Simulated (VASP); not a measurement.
# HCl (Cm) in VASP: single point with LDA

Aim: the single point of HCl with LDA.

Everything below comes from runs of VASP 6.6.1. Logs are shortened: lines on timing, memory, paths and dates and some standing lists are left out, and cuts for length are marked.

### 1 The cell of the first run

The structure is monoclinic, space group Cm (No. 8). The conventional cell has a = 6.032 Å, b = 5.748 Å, c = 4.251 Å, α = 90.00°, β = 133.94°, γ = 90.00°. Within 1.7 Å of H (site symmetry m) lie 1 Cl at 1.28 Å. Cl (site symmetry m) has 1 H at 1.28 Å within 1.7 Å.

### 2 Single point, LDA (strain +0.0150 x Voigt [0, 0, 0, 0, 1, 0])

Contents of INCAR:

```
SYSTEM = HCl
ALGO     = Normal         ! electronic algorithm
EDIFF    = 1E-6           ! SCF threshold, eV
ENCUT    = 500            ! plane-wave cutoff, eV
GGA      = CA             ! functional
GGA_COMPAT= .FALSE.      
ISIF     = 2              ! what is computed and relaxed
ISMEAR   = 0              ! smearing method
LASPH    = .TRUE.         ! aspherical terms in the spheres
LCHARG   = .FALSE.        ! write CHGCAR
LREAL    = .FALSE.        ! projectors in reciprocal space
LWAVE    = .FALSE.        ! write WAVECAR
NBANDS   = 11             ! bands
NELM     = 120            ! most SCF steps
PREC     = Accurate       ! precision mode
SIGMA    = 0.05           ! smearing width, eV
```

Contents of KPOINTS:

```
k-points
0
G
  8 8 8
  0 0 0
```

Contents of POSCAR:

```
HCl
1.0
   -2.1090797200      2.8741810000      2.1559637325
    2.1416582800     -2.8741810000      2.1878442675
    2.1090797200      2.8741810000     -2.1559637325
H Cl
1 1
Direct
    0.6865240000      0.6865240000      0.0000000000
    0.9814760000      0.9814760000      0.0000000000
```

Potentials or basis: VASP PAW LDA potentials, release 64 (H, Cl).

On the command line:

```sh
> cat potpaw_LDA.64/H/POTCAR potpaw_LDA.64/Cl/POTCAR > POTCAR
> mpirun -np 1 vasp_std > vasp.out
```

OUTCAR:

```text
SYSTEM = HCl
   EDIFF = 1E-6
   ENCUT = 500
   GGA = CA
   ISIF = 2
   ISMEAR = 0
   LASPH = .TRUE.
   LREAL = .FALSE.
   NELM = 120
   PREC = Accurate

 ion  position               nearest neighbor table
   1  0.687  0.687  0.000-   2 1.28
   2  0.981  0.981  0.000-   1 1.28

  LATTYP: Found a base centered monoclinic cell.
 ALAT       =     6.0320467111
 B/A-ratio  =     0.9529704055
 C/A-ratio  =     0.7047123064
 COS(beta)  =    -0.6939107841

  Lattice vectors:

 A1 = (  -2.1090797200,   2.8741810000,   2.1559637325)
 A2 = (  -2.1090797200,  -2.8741810000,   2.1559637325)
 A3 = (   4.2507380000,   0.0000000000,   0.0318805350)

Analysis of symmetry for initial positions (statically):
=====================================================================
 Subroutine PRICEL returns:
 Original cell was already a primitive cell.

 Routine SETGRP: Setting up the symmetry group for a
 base centered monoclinic supercell.

 Subroutine GETGRP returns: Found  2 space group operations
 (whereof  2 operations were pure point group operations)
 out of a pool of  4 trial point group operations.

The static configuration has the point symmetry C_1h.

Analysis of symmetry for dynamics (positions and initial velocities):
=====================================================================
 Subroutine PRICEL returns:
 Original cell was already a primitive cell.

 Routine SETGRP: Setting up the symmetry group for a
 base centered monoclinic supercell.

 Subroutine GETGRP returns: Found  2 space group operations
 (whereof  2 operations were pure point group operations)
 out of a pool of  4 trial point group operations.

The dynamic configuration has the point symmetry C_1h.

 Subroutine INISYM returns: Found  2 space group operations
 (whereof  2 operations are pure point group operations),
 and found     1 'primitive' translations

----------------------------------------------------------------------------------------

                                     Primitive cell

  volume of cell :      53.0670

  direct lattice vectors                    reciprocal lattice vectors
    -2.109079720  2.874181000  2.155963733    -0.001726693  0.173962600  0.230225704
     2.141658280 -2.874181000  2.187844268     0.233539808  0.000000000  0.228461205
     2.109079720  2.874181000 -2.155963733     0.235266500  0.173962600 -0.001764499

  length of vectors
     4.166210905  4.199318891  4.166210905     0.288565144  0.326703786  0.292602847

  position of ions in fractional coordinates (direct lattice)
     0.686524000  0.686524000  0.000000000
     0.981476000  0.981476000  0.000000000

  ion indices of the primitive-cell ions
   primitive index   ion index
                 1           1
                 2           2

----------------------------------------------------------------------------------------

 KPOINTS: k-points

Automatic generation of k-mesh.
 Grid dimensions read from file:
 generate k-points for:    8    8    8

 Generating k-lattice:

  Cartesian coordinates                     Fractional coordinates (reciprocal lattice)
    -0.000215837  0.021745325  0.028778213     0.125000000  0.000000000  0.000000000
     0.029192476  0.000000000  0.028557651     0.000000000  0.125000000 -0.000000000
     0.029408313  0.021745325 -0.000220562     0.000000000  0.000000000  0.125000000

  Length of vectors
     0.036070643  0.040837973  0.036575356

  Shift w.r.t. Gamma in fractional coordinates (k-lattice)
     0.000000000  0.000000000  0.000000000

 Subroutine IBZKPT returns following result:
 ===========================================

 Found    150 irreducible k-points:

 Following reciprocal coordinates:
            Coordinates               Weight
  0.000000  0.000000  0.000000      1.000000
  0.125000  0.000000  0.000000      4.000000
  0.250000  0.000000  0.000000      4.000000
  0.375000  0.000000  0.000000      4.000000
  0.500000  0.000000  0.000000      2.000000
 -0.000000  0.125000  0.000000      2.000000
[... 16 lines left out ...]
  0.125000  0.375000  0.000000      4.000000
  0.250000  0.375000  0.000000      4.000000
 [... further k-points ...]
   k-points           NKPTS =    150   k-points in BZ     NKDIM =    150   number of bands    NBANDS=     11
   number of dos      NEDOS =    301   number of ions     NIONS =      2
   total plane-waves  NPLWV =  28800
   dimension x,y,z NGX =    30 NGY =   32 NGZ =   30
   dimension x,y,z NGXF=    60 NGYF=   64 NGZF=   60
   ions per type =               1   1
   NGX,Y,Z   is equivalent  to a cutoff of  11.97, 12.67, 11.97 a.u.
   NGXF,Y,Z  is equivalent  to a cutoff of  23.94, 25.34, 23.94 a.u.
 SYSTEM =  HCl
   PREC   = accura    normal or accurate (medium, high low for compatibility)
   ISTART =      0    job   : 0-new  1-cont  2-samecut
   ICHARG =      2    charge: 1-file 2-atom 10-const
   ISPIN  =      1    spin polarized calculation?
   LNONCOLLINEAR =      F non collinear calculations
   LSORBIT =      F    spin-orbit coupling
   LASPH  =      T    aspherical Exc in radial PAW
   ENCUT  =  500.0 eV  36.75 Ry    6.06 a.u.   7.60  7.66  7.60*2*pi/ulx,y,z
   NELM   =    120;   NELMIN=  2; NELMDL= -5     # of ELM steps
   EDIFF  = 0.1E-05   stopping-criterion for ELM
   LREAL  =      F    real-space projection
   EDIFFG = 0.1E-04   stopping-criterion for IOM
   NSW    =      0    number of steps for IOM
   IBRION =     -1    ionic relax: 0-MD 1-quasi-New 2-CG
   NFREE  =      0    steps in history (QN), initial steepest desc. (CG)
   ISIF   =      2    stress and relaxation
   ISYM   =      2    0-nonsym 1-usesym 2-fastsym
   POTIM  = 0.5000    time-step for ionic-motion
   TEBEG  =    0.0;   TEEND  =   0.0 temperature during run
   PSTRESS=    0.0 pullay stress
   NELECT =       8.0000    total number of electrons
   NUPDOWN=      -1.0000    fix difference up-down
   EMIN   =  10.00;   EMAX   =-10.00  energy-range for DOS
   EFERMI =   0.00;   METHOD = LEGACY
   ISMEAR =     0;   SIGMA  =   0.05  broadening in eV -4-tet -1-fermi 0-gaus
   EFERMI_NEDOS =   21; number of points for ismear=-14 and -15
   IALGO  =     38    algorithm
   IMIX   =      4    mixing-type and parameters
     AMIX     =   0.40;   BMIX     =  1.00
     AMIX_MAG =   1.60;   BMIX_MAG =  1.00
  volume/ion in A,a.u.               =      26.53       179.06
  Fermi-wavevector in a.u.,A,eV,Ry     =   0.871291  1.646501 10.328838  0.759148
  Thomas-Fermi vector in A             =   1.990378
   LORBIT       =      0    0 simple, 1 ext, 2 COOP (PROOUT), +10 PAW based schemes
   GGA     = CA    functional components
   LHFCALC =     F    Hartree Fock is set to
   AEXX    =    0.0000 exact exchange contribution
   IVDW    =     0    specifies the selected vdW correction
   LEPSILON=     F    determine dielectric tensor
   LRPA    =     F    only Hartree local field effects (RPA)
 non-spin polarized calculation
 Gauss-broadening in eV      SIGMA  =   0.05
  energy-cutoff  :      500.00
  volume of cell :       53.07
 maximum number of plane-waves:      1365
   NGX = 15   NGY = 15   NGZ = 15

 number of electron       7.9999999 magnetization

 Free energy of the ion-electron system (eV)
  ---------------------------------------------------
  ext. energy  EPLUGINS =         0.00000000
  ---------------------------------------------------
  free energy    TOTEN  =        -6.44782664 eV

  energy without entropy =       -6.44782664  energy(sigma->0) =       -6.44782664

 E-fermi :  -3.7427     XC(G=0):  -6.5687

 val. band max:       -4.0279493998   @ k =   0.0000   0.0000   0.0000
 cond. band min:       0.7968425163   @ k =   0.0000   0.0000   0.0000
 fundamental gap:      4.8247919160
 Fermi energy:        -3.7427211817

 k-point     1 :       0.0000    0.0000    0.0000
  band No.  band energies     occupation
      1     -17.6699      2.00000
      2      -7.7257      2.00000
      3      -4.0366      2.00000
      4      -4.0279      2.00000
      5       0.7968      0.00000
      6       4.6243      0.00000
      7       7.6078      0.00000
      8       8.5018      0.00000
      9       9.4014      0.00000
     10      10.4862      0.00000
     11      11.0246      0.00000

 k-point     2 :       0.1250    0.0000    0.0000
  band No.  band energies     occupation
      1     -17.6472      2.00000
      2      -7.8406      2.00000
      3      -4.1182      2.00000
      4      -4.0501      2.00000
      5       1.1831      0.00000
      6       4.6701      0.00000
      7       7.3315      0.00000
      8       8.4901      0.00000
      9       9.2352      0.00000
     10       9.8965      0.00000
     11      11.8206      0.00000

 k-point     3 :       0.2500    0.0000    0.0000
  band No.  band energies     occupation
      1     -17.5913      2.00000
      2      -8.1081      2.00000
      3      -4.2838      2.00000
      4      -4.1026      2.00000
      5       2.1895      0.00000
      6       4.6670      0.00000
      7       7.0470      0.00000
      8       7.9400      0.00000
      9       9.0504      0.00000
     10       9.8859      0.00000
     11      11.5989      0.00000

 k-point     4 :       0.3750    0.0000    0.0000
  band No.  band energies     occupation
      1     -17.5338      2.00000
      2      -8.3633      2.00000
      3      -4.4194      2.00000
      4      -4.1536      2.00000
      5       3.4584      0.00000
      6       4.5709      0.00000
      7       6.7692      0.00000
      8       7.4456      0.00000
      9       8.5055      0.00000
     10      11.0920      0.00000
     11      11.1906      0.00000
[... 239 lines left out ...]
 k-point    22 :      -0.0000    0.3750    0.0000
  band No.  band energies     occupation
      1     -17.5102      2.00000
      2      -8.3122      2.00000
      3      -4.5786      2.00000
      4      -4.3420      2.00000
      5       3.6540      0.00000
      6       4.7023      0.00000
      7       5.6392      0.00000
      8       7.2616      0.00000
      9      10.2775      0.00000
     10      10.7026      0.00000
     11      12.1475      0.00000

 k-point    23 :       0.1250    0.3750    0.0000
  band No.  band energies     occupation
      1     -17.4861      2.00000
      2      -8.4068      2.00000
      3      -4.5935      2.00000
      4      -4.4136      2.00000
      5       4.0924      0.00000
      6       5.0646      0.00000
      7       5.5883      0.00000
      8       6.9123      0.00000
      9       9.9370      0.00000
     10      10.5230      0.00000
     11      12.4930      0.00000

 k-point    24 :       0.2500    0.3750    0.0000
  band No.  band energies     occupation
      1     -17.4848      2.00000
      2      -8.3393      2.00000
      3      -4.7301      2.00000
      4      -4.4118      2.00000
      5       4.0616      0.00000
      6       4.7366      0.00000
      7       5.7825      0.00000
      8       7.4477      0.00000
      9       9.7653      0.00000
     10      10.2177      0.00000
     11      12.2519      0.00000

 [... further k-points ...]

------------------------ aborting loop because EDIFF is reached ----------------------------------------

  FORCE on cell =-STRESS in cart. coord.  units (eV):
  Direction    XX          YY          ZZ          XY          YZ          ZX
  --------------------------------------------------------------------------------------
  -------------------------------------------------------------------------------------
  Total       -0.2826391     -0.3805412      0.2568956      0.0000000      0.0000000      0.0015544
  in kB       -8.5333219    -11.4891418      7.7560843      0.0000000      0.0000000      0.0469297
  external PRESSURE =      -4.0887931 kB  Pullay stress =       0.0000000 kB

 VOLUME and BASIS-vectors are now :
 -----------------------------------------------------------------------------
  energy-cutoff  :      500.00
  volume of cell :       53.07
      direct lattice vectors                 reciprocal lattice vectors
    -2.109079720  2.874181000  2.155963733    -0.001726693  0.173962600  0.230225704
     2.141658280 -2.874181000  2.187844268     0.233539808  0.000000000  0.228461205
     2.109079720  2.874181000 -2.155963733     0.235266500  0.173962600 -0.001764499

 POSITION                                       TOTAL-FORCE (eV/Angst)
 -----------------------------------------------------------------------------------
      0.02237      0.00000      2.98213        -0.001509     -0.000000     -0.374942
      0.03198      0.00000      4.26334         0.001509      0.000000      0.374942
 -----------------------------------------------------------------------------------
    total drift:                               -0.000079     -0.000004      0.000514

  FREE ENERGIE OF THE ION-ELECTRON SYSTEM (eV)
  ---------------------------------------------------
  free  energy   TOTEN  =        -6.4478266385 eV

  energy  without entropy=       -6.4478266385  energy(sigma->0) =       -6.44782664
```

Run time: 35 s. Hardware: 1 thread of Intel Xeon 8481C, shared host; peak memory 0.2 GiB.

Results:

* Free energy: -6.4478 eV
* Pressure: -0.4 GPa
* Largest force: 0.375 eV/Å
* Band gap on the k mesh: 4.82 eV

Forces in eV/Å, atoms in the order of the input:
```
H   -0.002  0.000 -0.375
Cl   0.002  0.000  0.375
```

Caveat: the cell differs from its parent crystal (strain +0.0150 x Voigt [0, 0, 0, 0, 1, 0]). A k mesh can miss the band edges.
